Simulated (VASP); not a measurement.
# MgNi3C (Pm-3m) in VASP: a series of runs, part 2 of 2

VASP 6.6.1. Earlier steps stand in the parts before.

## (3) Single point, PBE, collinear spin, typed start

This run uses another cell than the first one, of 10.50 Å³/atom, 0.888 times its volume.

Contents of INCAR:

```
  PREC = Accurate
  ENCUT = 520
  EDIFF = 1E-6
  ISMEAR = -1
  SIGMA = 0.1
  LREAL = False
  LASPH = True
  NELM = 150
  ALGO = Fast
  ISIF = 2
  LWAVE = False
  LCHARG = False
  ISPIN = 2
  MAGMOM = 0 1.5 1.5 1.5 0
  LORBIT = 11
  LMAXMIX = 4
  GGA = PE
  NBANDS = 30
```

Contents of KPOINTS:

```
Automatic mesh
0
Gamma
  7 7 7
```

Contents of POSCAR:

```
MgNi3C
1.0
    3.7443298989      0.0000000000      0.0000000000
    0.0000000000      3.7443298989      0.0000000000
    0.0000000000      0.0000000000      3.7443298989
Mg Ni C
1 3 1
Direct
    0.0000000000      0.0000000000      0.0000000000
    0.0000000000      0.5000000000      0.5000000000
    0.5000000000      0.0000000000      0.5000000000
    0.5000000000      0.5000000000      0.0000000000
    0.5000000000      0.5000000000      0.5000000000
```

Potentials or basis: VASP PAW PBE potentials, release 64 (Mg, Ni, C).

Launch:

```bash
$ cat potpaw_PBE.64/Mg/POTCAR potpaw_PBE.64/Ni/POTCAR potpaw_PBE.64/C/POTCAR > POTCAR
$ mpirun -np 1 vasp_std > vasp.out
```

OUTCAR:

```text
PREC = Accurate
   ENCUT = 520
   EDIFF = 1E-6
   ISMEAR = -1
   LREAL = False
   LASPH = True
   NELM = 150
   ISIF = 2
   ISPIN = 2
   LORBIT = 11
   GGA = PE

 ion  position               nearest neighbor table
   1  0.000  0.000  0.000-   2 2.65   3 2.65   4 2.65   2 2.65   3 2.65   2 2.65   4 2.65   2 2.65
                             3 2.65   4 2.65   3 2.65   4 2.65
   2  0.000  0.500  0.500-   5 1.87   5 1.87   4 2.65   1 2.65   1 2.65   4 2.65   1 2.65   3 2.65
                             1 2.65   3 2.65   4 2.65   3 2.65   4 2.65   3 2.65
   3  0.500  0.000  0.500-   5 1.87   5 1.87   4 2.65   1 2.65   1 2.65   4 2.65   2 2.65   4 2.65
                             2 2.65   4 2.65   1 2.65   2 2.65   1 2.65   2 2.65
   4  0.500  0.500  0.000-   5 1.87   5 1.87   3 2.65   1 2.65   2 2.65   3 2.65   2 2.65   1 2.65
                             3 2.65   3 2.65   1 2.65   2 2.65   2 2.65   1 2.65
   5  0.500  0.500  0.500-   2 1.87   3 1.87   4 1.87   4 1.87   3 1.87   2 1.87

  LATTYP: Found a simple cubic cell.
 ALAT       =     3.7443298989

[... 1536 lines left out ...]
  -------------------------------------------------------------------------------------
  Total        3.9066835      3.9066835      3.9066835      0.0000000     -0.0000000      0.0000000
  in kB      119.2330048    119.2330048    119.2330048      0.0000000     -0.0000000      0.0000000
  external PRESSURE =     119.2330048 kB  Pullay stress =       0.0000000 kB

 VOLUME and BASIS-vectors are now :
 -----------------------------------------------------------------------------
  energy-cutoff  :      520.00
  volume of cell :       52.50
      direct lattice vectors                 reciprocal lattice vectors
     3.744329899  0.000000000  0.000000000     0.267070484  0.000000000  0.000000000
     0.000000000  3.744329899  0.000000000     0.000000000  0.267070484  0.000000000
     0.000000000  0.000000000  3.744329899     0.000000000  0.000000000  0.267070484

 POSITION                                       TOTAL-FORCE (eV/Angst)
 -----------------------------------------------------------------------------------
      0.00000      0.00000      0.00000         0.000000      0.000000      0.000000
      0.00000      1.87216      1.87216         0.000000      0.000000      0.000000
      1.87216      0.00000      1.87216         0.000000      0.000000      0.000000
      1.87216      1.87216      0.00000         0.000000      0.000000      0.000000
      1.87216      1.87216      1.87216         0.000000      0.000000      0.000000
 -----------------------------------------------------------------------------------
    total drift:                                0.000000      0.000000      0.000000

  FREE ENERGIE OF THE ION-ELECTRON SYSTEM (eV)
  ---------------------------------------------------
  free  energy   TOTEN  =       -27.7971797375 eV

  energy  without entropy=      -27.6770020002  energy(sigma->0) =      -27.73709087

 total charge

# of ion       s       p       d       tot
------------------------------------------
    1        0.198   0.184   0.041   0.423
    2        0.488   0.626   8.477   9.592
    3        0.488   0.626   8.477   9.592
    4        0.488   0.626   8.477   9.592
    5        0.882   1.562   0.000   2.443
--------------------------------------------------
tot          2.544   3.624  25.473  31.641

 magnetization (x)

# of ion       s       p       d       tot
------------------------------------------
    1       -0.000   0.000   0.000  -0.000
    2        0.000   0.000   0.000   0.000
    3        0.000   0.000   0.000   0.000
    4        0.000   0.000   0.000   0.000
    5        0.000   0.000   0.000   0.000
--------------------------------------------------
tot          0.000   0.000   0.000   0.000
```

Run time: 37 s. Hardware: 1 thread of Intel Xeon Platinum 8559C (Emerald Rapids), shared host; peak memory 0.2 GiB.

Results:

* Free energy: -27.7972 eV
* Pressure: 11.9 GPa
* Band gap on the k mesh: none (metal or under the smearing width)
* Net moment: 0.00 μB per cell
* Valence electrons inside the program's atomic spheres: Mg 0.42; Ni 9.59; C 2.44

Levels at points of the mesh, in eV from the Fermi level:
Spin up:
| k point | band 14 | band 15 | band 16 | band 17 | band 18 | band 19 | band 20 | band 21 | band 22 | band 23 |
| --- | --- | --- | --- | --- | --- | --- | --- | --- | --- | --- |
| (0.00, 0.00, 0.00) | -1.53 | -1.53 | -0.83 | -0.83 | -0.83 | -0.56 | 3.48 | 5.22 | 5.22 | 5.42 |
Spin down:
```tsv
k point	band 15	band 16	band 17	band 18	band 19	band 20	band 21	band 22
(0.00, 0.00, 0.00)	-1.53	-0.83	-0.83	-0.83	-0.56	3.48	5.22	5.22
```

Caveat: the starting moments collapsed, and a magnetic state may lie lower.

## (4) Single point, PBE, collinear spin, typed start

This run uses another cell than the first one, of 11.49 Å³/atom, 0.972 times its volume.

Contents of INCAR:

```
PREC     = Accurate       # precision mode
ENCUT    = 520            # plane-wave cutoff, eV
EDIFF    = 1E-7           # SCF threshold, eV
ISMEAR   = -1             # smearing method
SIGMA    = 0.1            # smearing width, eV
LREAL    = False          # projectors in reciprocal space
LASPH    = True           # aspherical terms in the spheres
NELM     = 150            # most SCF steps
ALGO     = Normal         # electronic algorithm
ISIF     = 2              # what is computed and relaxed
LWAVE    = False          # write WAVECAR
LCHARG   = True           # write CHGCAR
ISPIN    = 2              # spin polarisation
MAGMOM   = 0 1.5 1.5 1.5 0 # initial moments
LORBIT   = 11             # projections on sites
LMAXMIX  = 4              # l up to which the mixer works
GGA      = PE             # functional
LELF     = True           # ELF
LVHAR    = True         
NBANDS   = 30             # bands
```

Contents of KPOINTS:

```
regular mesh
0
Gamma
  7 7 7
```

Edit POSCAR of step 3 so:

```diff
@@ -2,5 +2,5 @@
 1.0
-    3.7443298989      0.0000000000      0.0000000000
-    0.0000000000      3.7443298989      0.0000000000
-    0.0000000000      0.0000000000      3.7443298989
+    3.8590228532      0.0000000000      0.0000000000
+    0.0000000000      3.8590228532      0.0000000000
+    0.0000000000      0.0000000000      3.8590228532
 Mg Ni C
```

Potentials or basis: VASP PAW PBE potentials, release 64 (Mg, Ni, C).

Launch:

```bash
$ cat potpaw_PBE.64/Mg/POTCAR potpaw_PBE.64/Ni/POTCAR potpaw_PBE.64/C/POTCAR > POTCAR
$ mpirun -np 1 vasp_std > vasp.out
```

OUTCAR:

```text
PREC = Accurate
   ENCUT = 520
   EDIFF = 1E-7
   ISMEAR = -1
   LREAL = False
   LASPH = True
   NELM = 150
   ISIF = 2
   ISPIN = 2
   LORBIT = 11
   GGA = PE

 ion  position               nearest neighbor table
   1  0.000  0.000  0.000-   2 2.73   3 2.73   4 2.73   2 2.73   3 2.73   2 2.73   4 2.73   2 2.73
                             3 2.73   4 2.73   3 2.73   4 2.73
   2  0.000  0.500  0.500-   5 1.93   5 1.93   4 2.73   1 2.73   1 2.73   4 2.73   1 2.73   3 2.73
                             1 2.73   3 2.73   4 2.73   3 2.73   4 2.73   3 2.73
   3  0.500  0.000  0.500-   5 1.93   5 1.93   4 2.73   1 2.73   1 2.73   4 2.73   2 2.73   4 2.73
                             2 2.73   4 2.73   1 2.73   2 2.73   1 2.73   2 2.73
   4  0.500  0.500  0.000-   5 1.93   5 1.93   3 2.73   1 2.73   2 2.73   3 2.73   2 2.73   1 2.73
                             3 2.73   3 2.73   1 2.73   2 2.73   2 2.73   1 2.73
   5  0.500  0.500  0.500-   2 1.93   3 1.93   4 1.93   4 1.93   3 1.93   2 1.93

  LATTYP: Found a simple cubic cell.
 ALAT       =     3.8590228532

  Lattice vectors:

 A1 = (   3.8590228532,   0.0000000000,   0.0000000000)
 A2 = (   0.0000000000,   3.8590228532,   0.0000000000)
 A3 = (   0.0000000000,   0.0000000000,   3.8590228532)

Analysis of symmetry for initial positions (statically):
=====================================================================
 Subroutine PRICEL returns:
 Original cell was already a primitive cell.

 Routine SETGRP: Setting up the symmetry group for a
 simple cubic supercell.

 Subroutine GETGRP returns: Found 48 space group operations
 (whereof 48 operations were pure point group operations)
 out of a pool of 48 trial point group operations.

The static configuration has the point symmetry O_h .

Analysis of symmetry for dynamics (positions and initial velocities):
=====================================================================
 Subroutine PRICEL returns:
 Original cell was already a primitive cell.

 Routine SETGRP: Setting up the symmetry group for a
 simple cubic supercell.

 Subroutine GETGRP returns: Found 48 space group operations
 (whereof 48 operations were pure point group operations)
 out of a pool of 48 trial point group operations.

The dynamic configuration has the point symmetry O_h .

Analysis of structural, dynamic, and magnetic symmetry:
=====================================================================
 Subroutine PRICEL returns:
 Original cell was already a primitive cell.

 Routine SETGRP: Setting up the symmetry group for a
 simple cubic supercell.

 Subroutine GETGRP returns: Found 48 space group operations
 (whereof 48 operations were pure point group operations)
 out of a pool of 48 trial point group operations.

The overall configuration has the point symmetry O_h .

 Subroutine INISYM returns: Found 48 space group operations
 (whereof 48 operations are pure point group operations),
 and found     1 'primitive' translations

----------------------------------------------------------------------------------------

                                     Primitive cell

  volume of cell :      57.4688

  direct lattice vectors                    reciprocal lattice vectors
     3.859022853  0.000000000  0.000000000     0.259132956  0.000000000  0.000000000
[... 92 lines left out ...]
   NFREE  =      0    steps in history (QN), initial steepest desc. (CG)
   ISIF   =      2    stress and relaxation
   ISYM   =      2    0-nonsym 1-usesym 2-fastsym
   POTIM  = 0.5000    time-step for ionic-motion
   TEBEG  =    0.0;   TEEND  =   0.0 temperature during run
   PSTRESS=    0.0 pullay stress
   NELECT =      36.0000    total number of electrons
   NUPDOWN=      -1.0000    fix difference up-down
   EMIN   =  10.00;   EMAX   =-10.00  energy-range for DOS
   EFERMI =   0.00;   METHOD = LEGACY
   ISMEAR =    -1;   SIGMA  =   0.10  broadening in eV -4-tet -1-fermi 0-gaus
   EFERMI_NEDOS =   21; number of points for ismear=-14 and -15
   IALGO  =     38    algorithm
   IMIX   =      4    mixing-type and parameters
     AMIX     =   0.40;   BMIX     =  1.00
     AMIX_MAG =   1.60;   BMIX_MAG =  1.00
  volume/ion in A,a.u.               =      11.49        77.56
  Fermi-wavevector in a.u.,A,eV,Ry     =   1.400764  2.647060 26.696534  1.962140
  Thomas-Fermi vector in A             =   2.523692
   LORBIT       =     11    0 simple, 1 ext, 2 COOP (PROOUT), +10 PAW based schemes
   GGA     = PE    functional components
   LHFCALC =     F    Hartree Fock is set to
   AEXX    =    0.0000 exact exchange contribution
   IVDW    =     0    specifies the selected vdW correction
   LEPSILON=     F    determine dielectric tensor
   LRPA    =     F    only Hartree local field effects (RPA)
 spin polarized calculation
  energy-cutoff  :      520.00
  volume of cell :       57.47
 maximum number of plane-waves:      1562
 NGX is ok and might be reduce to    30
   NGX = 15   NGY = 15   NGZ = 15

 number of electron      36.0000055 magnetization      -0.0002244

 number of electron      36.0000055 magnetization       0.0000567

 Free energy of the ion-electron system (eV)
  ---------------------------------------------------
  ext. energy  EPLUGINS =         0.00000000
  ---------------------------------------------------
  free energy    TOTEN  =       -27.88541820 eV

  energy without entropy =      -27.75744404  energy(sigma->0) =      -27.82143112

 E-fermi :   7.2880     XC(G=0): -11.8841

 val. band max:        7.2763634839   @ k =   0.4286   0.1429   0.0000
 cond. band min:       7.3444705153   @ k =   0.4286   0.0000   0.0000
 fundamental gap:      0.0681070314
 Fermi energy:         7.2880405505

 spin component 1

 k-point     1 :       0.0000    0.0000    0.0000
  band No.  band energies     occupation
      1      -5.9088      1.00000
      2       1.2368      1.00000
      3       4.0303      1.00000
      4       4.0303      1.00000
      5       4.0303      1.00000
      6       4.1175      1.00000
[... 649 lines left out ...]
     29      23.1913      0.00000
     30      24.0852      0.00000
 Fermi energy:         7.2880405505

 spin component 2

 k-point     1 :       0.0000    0.0000    0.0000
  band No.  band energies     occupation
      1      -5.9088      1.00000
      2       1.2368      1.00000
      3       4.0303      1.00000
      4       4.0303      1.00000
      5       4.0303      1.00000
      6       4.1175      1.00000
[... 649 lines left out ...]
     29      23.1913      0.00000
     30      24.0852      0.00000

------------------------ aborting loop because EDIFF is reached ----------------------------------------

  FORCE on cell =-STRESS in cart. coord.  units (eV):
  Direction    XX          YY          ZZ          XY          YZ          ZX
  --------------------------------------------------------------------------------------
  -------------------------------------------------------------------------------------
  Total       -1.7586615     -1.7586615     -1.7586615      0.0000000      0.0000000     -0.0000000
  in kB      -49.0298756    -49.0298756    -49.0298756      0.0000000      0.0000000     -0.0000000
  external PRESSURE =     -49.0298756 kB  Pullay stress =       0.0000000 kB

 VOLUME and BASIS-vectors are now :
 -----------------------------------------------------------------------------
  energy-cutoff  :      520.00
  volume of cell :       57.47
      direct lattice vectors                 reciprocal lattice vectors
     3.859022853  0.000000000  0.000000000     0.259132956  0.000000000  0.000000000
     0.000000000  3.859022853  0.000000000     0.000000000  0.259132956  0.000000000
     0.000000000  0.000000000  3.859022853     0.000000000  0.000000000  0.259132956

 POSITION                                       TOTAL-FORCE (eV/Angst)
 -----------------------------------------------------------------------------------
      0.00000      0.00000      0.00000         0.000000      0.000000      0.000000
      0.00000      1.92951      1.92951         0.000000      0.000000      0.000000
      1.92951      0.00000      1.92951         0.000000      0.000000      0.000000
      1.92951      1.92951      0.00000         0.000000      0.000000      0.000000
      1.92951      1.92951      1.92951         0.000000      0.000000      0.000000
 -----------------------------------------------------------------------------------
    total drift:                                0.000000      0.000000     -0.000000

  FREE ENERGIE OF THE ION-ELECTRON SYSTEM (eV)
  ---------------------------------------------------
  free  energy   TOTEN  =       -27.8854182007 eV

  energy  without entropy=      -27.7574440426  energy(sigma->0) =      -27.82143112

 total charge

# of ion       s       p       d       tot
------------------------------------------
    1        0.187   0.160   0.032   0.380
    2        0.450   0.536   8.426   9.411
    3        0.450   0.536   8.426   9.411
    4        0.450   0.536   8.426   9.411
    5        0.871   1.495   0.000   2.366
--------------------------------------------------
tot          2.407   3.263  25.309  30.980

 magnetization (x)

# of ion       s       p       d       tot
------------------------------------------
    1        0.000   0.000   0.000   0.000
    2        0.000   0.000   0.000   0.000
    3        0.000   0.000   0.000   0.000
    4        0.000   0.000   0.000   0.000
    5        0.000   0.000   0.000   0.000
--------------------------------------------------
tot          0.000   0.000   0.000   0.000
```

Run time: 48 s. Hardware: 1 thread of Intel Xeon Platinum 8559C (Emerald Rapids), shared host; peak memory 0.21 GiB.

What came out:

```
Free energy                                           : -27.8854 eV
Pressure                                              : -4.9 GPa
Band gap on the k mesh                                : none (metal or under the smearing width)
Net moment                                            : 0.00 μB per cell
Valence electrons inside the program's atomic spheres : Mg 0.38; Ni 9.41; C 2.37
```

Caveat: the starting moments collapsed, and a magnetic state may lie lower.
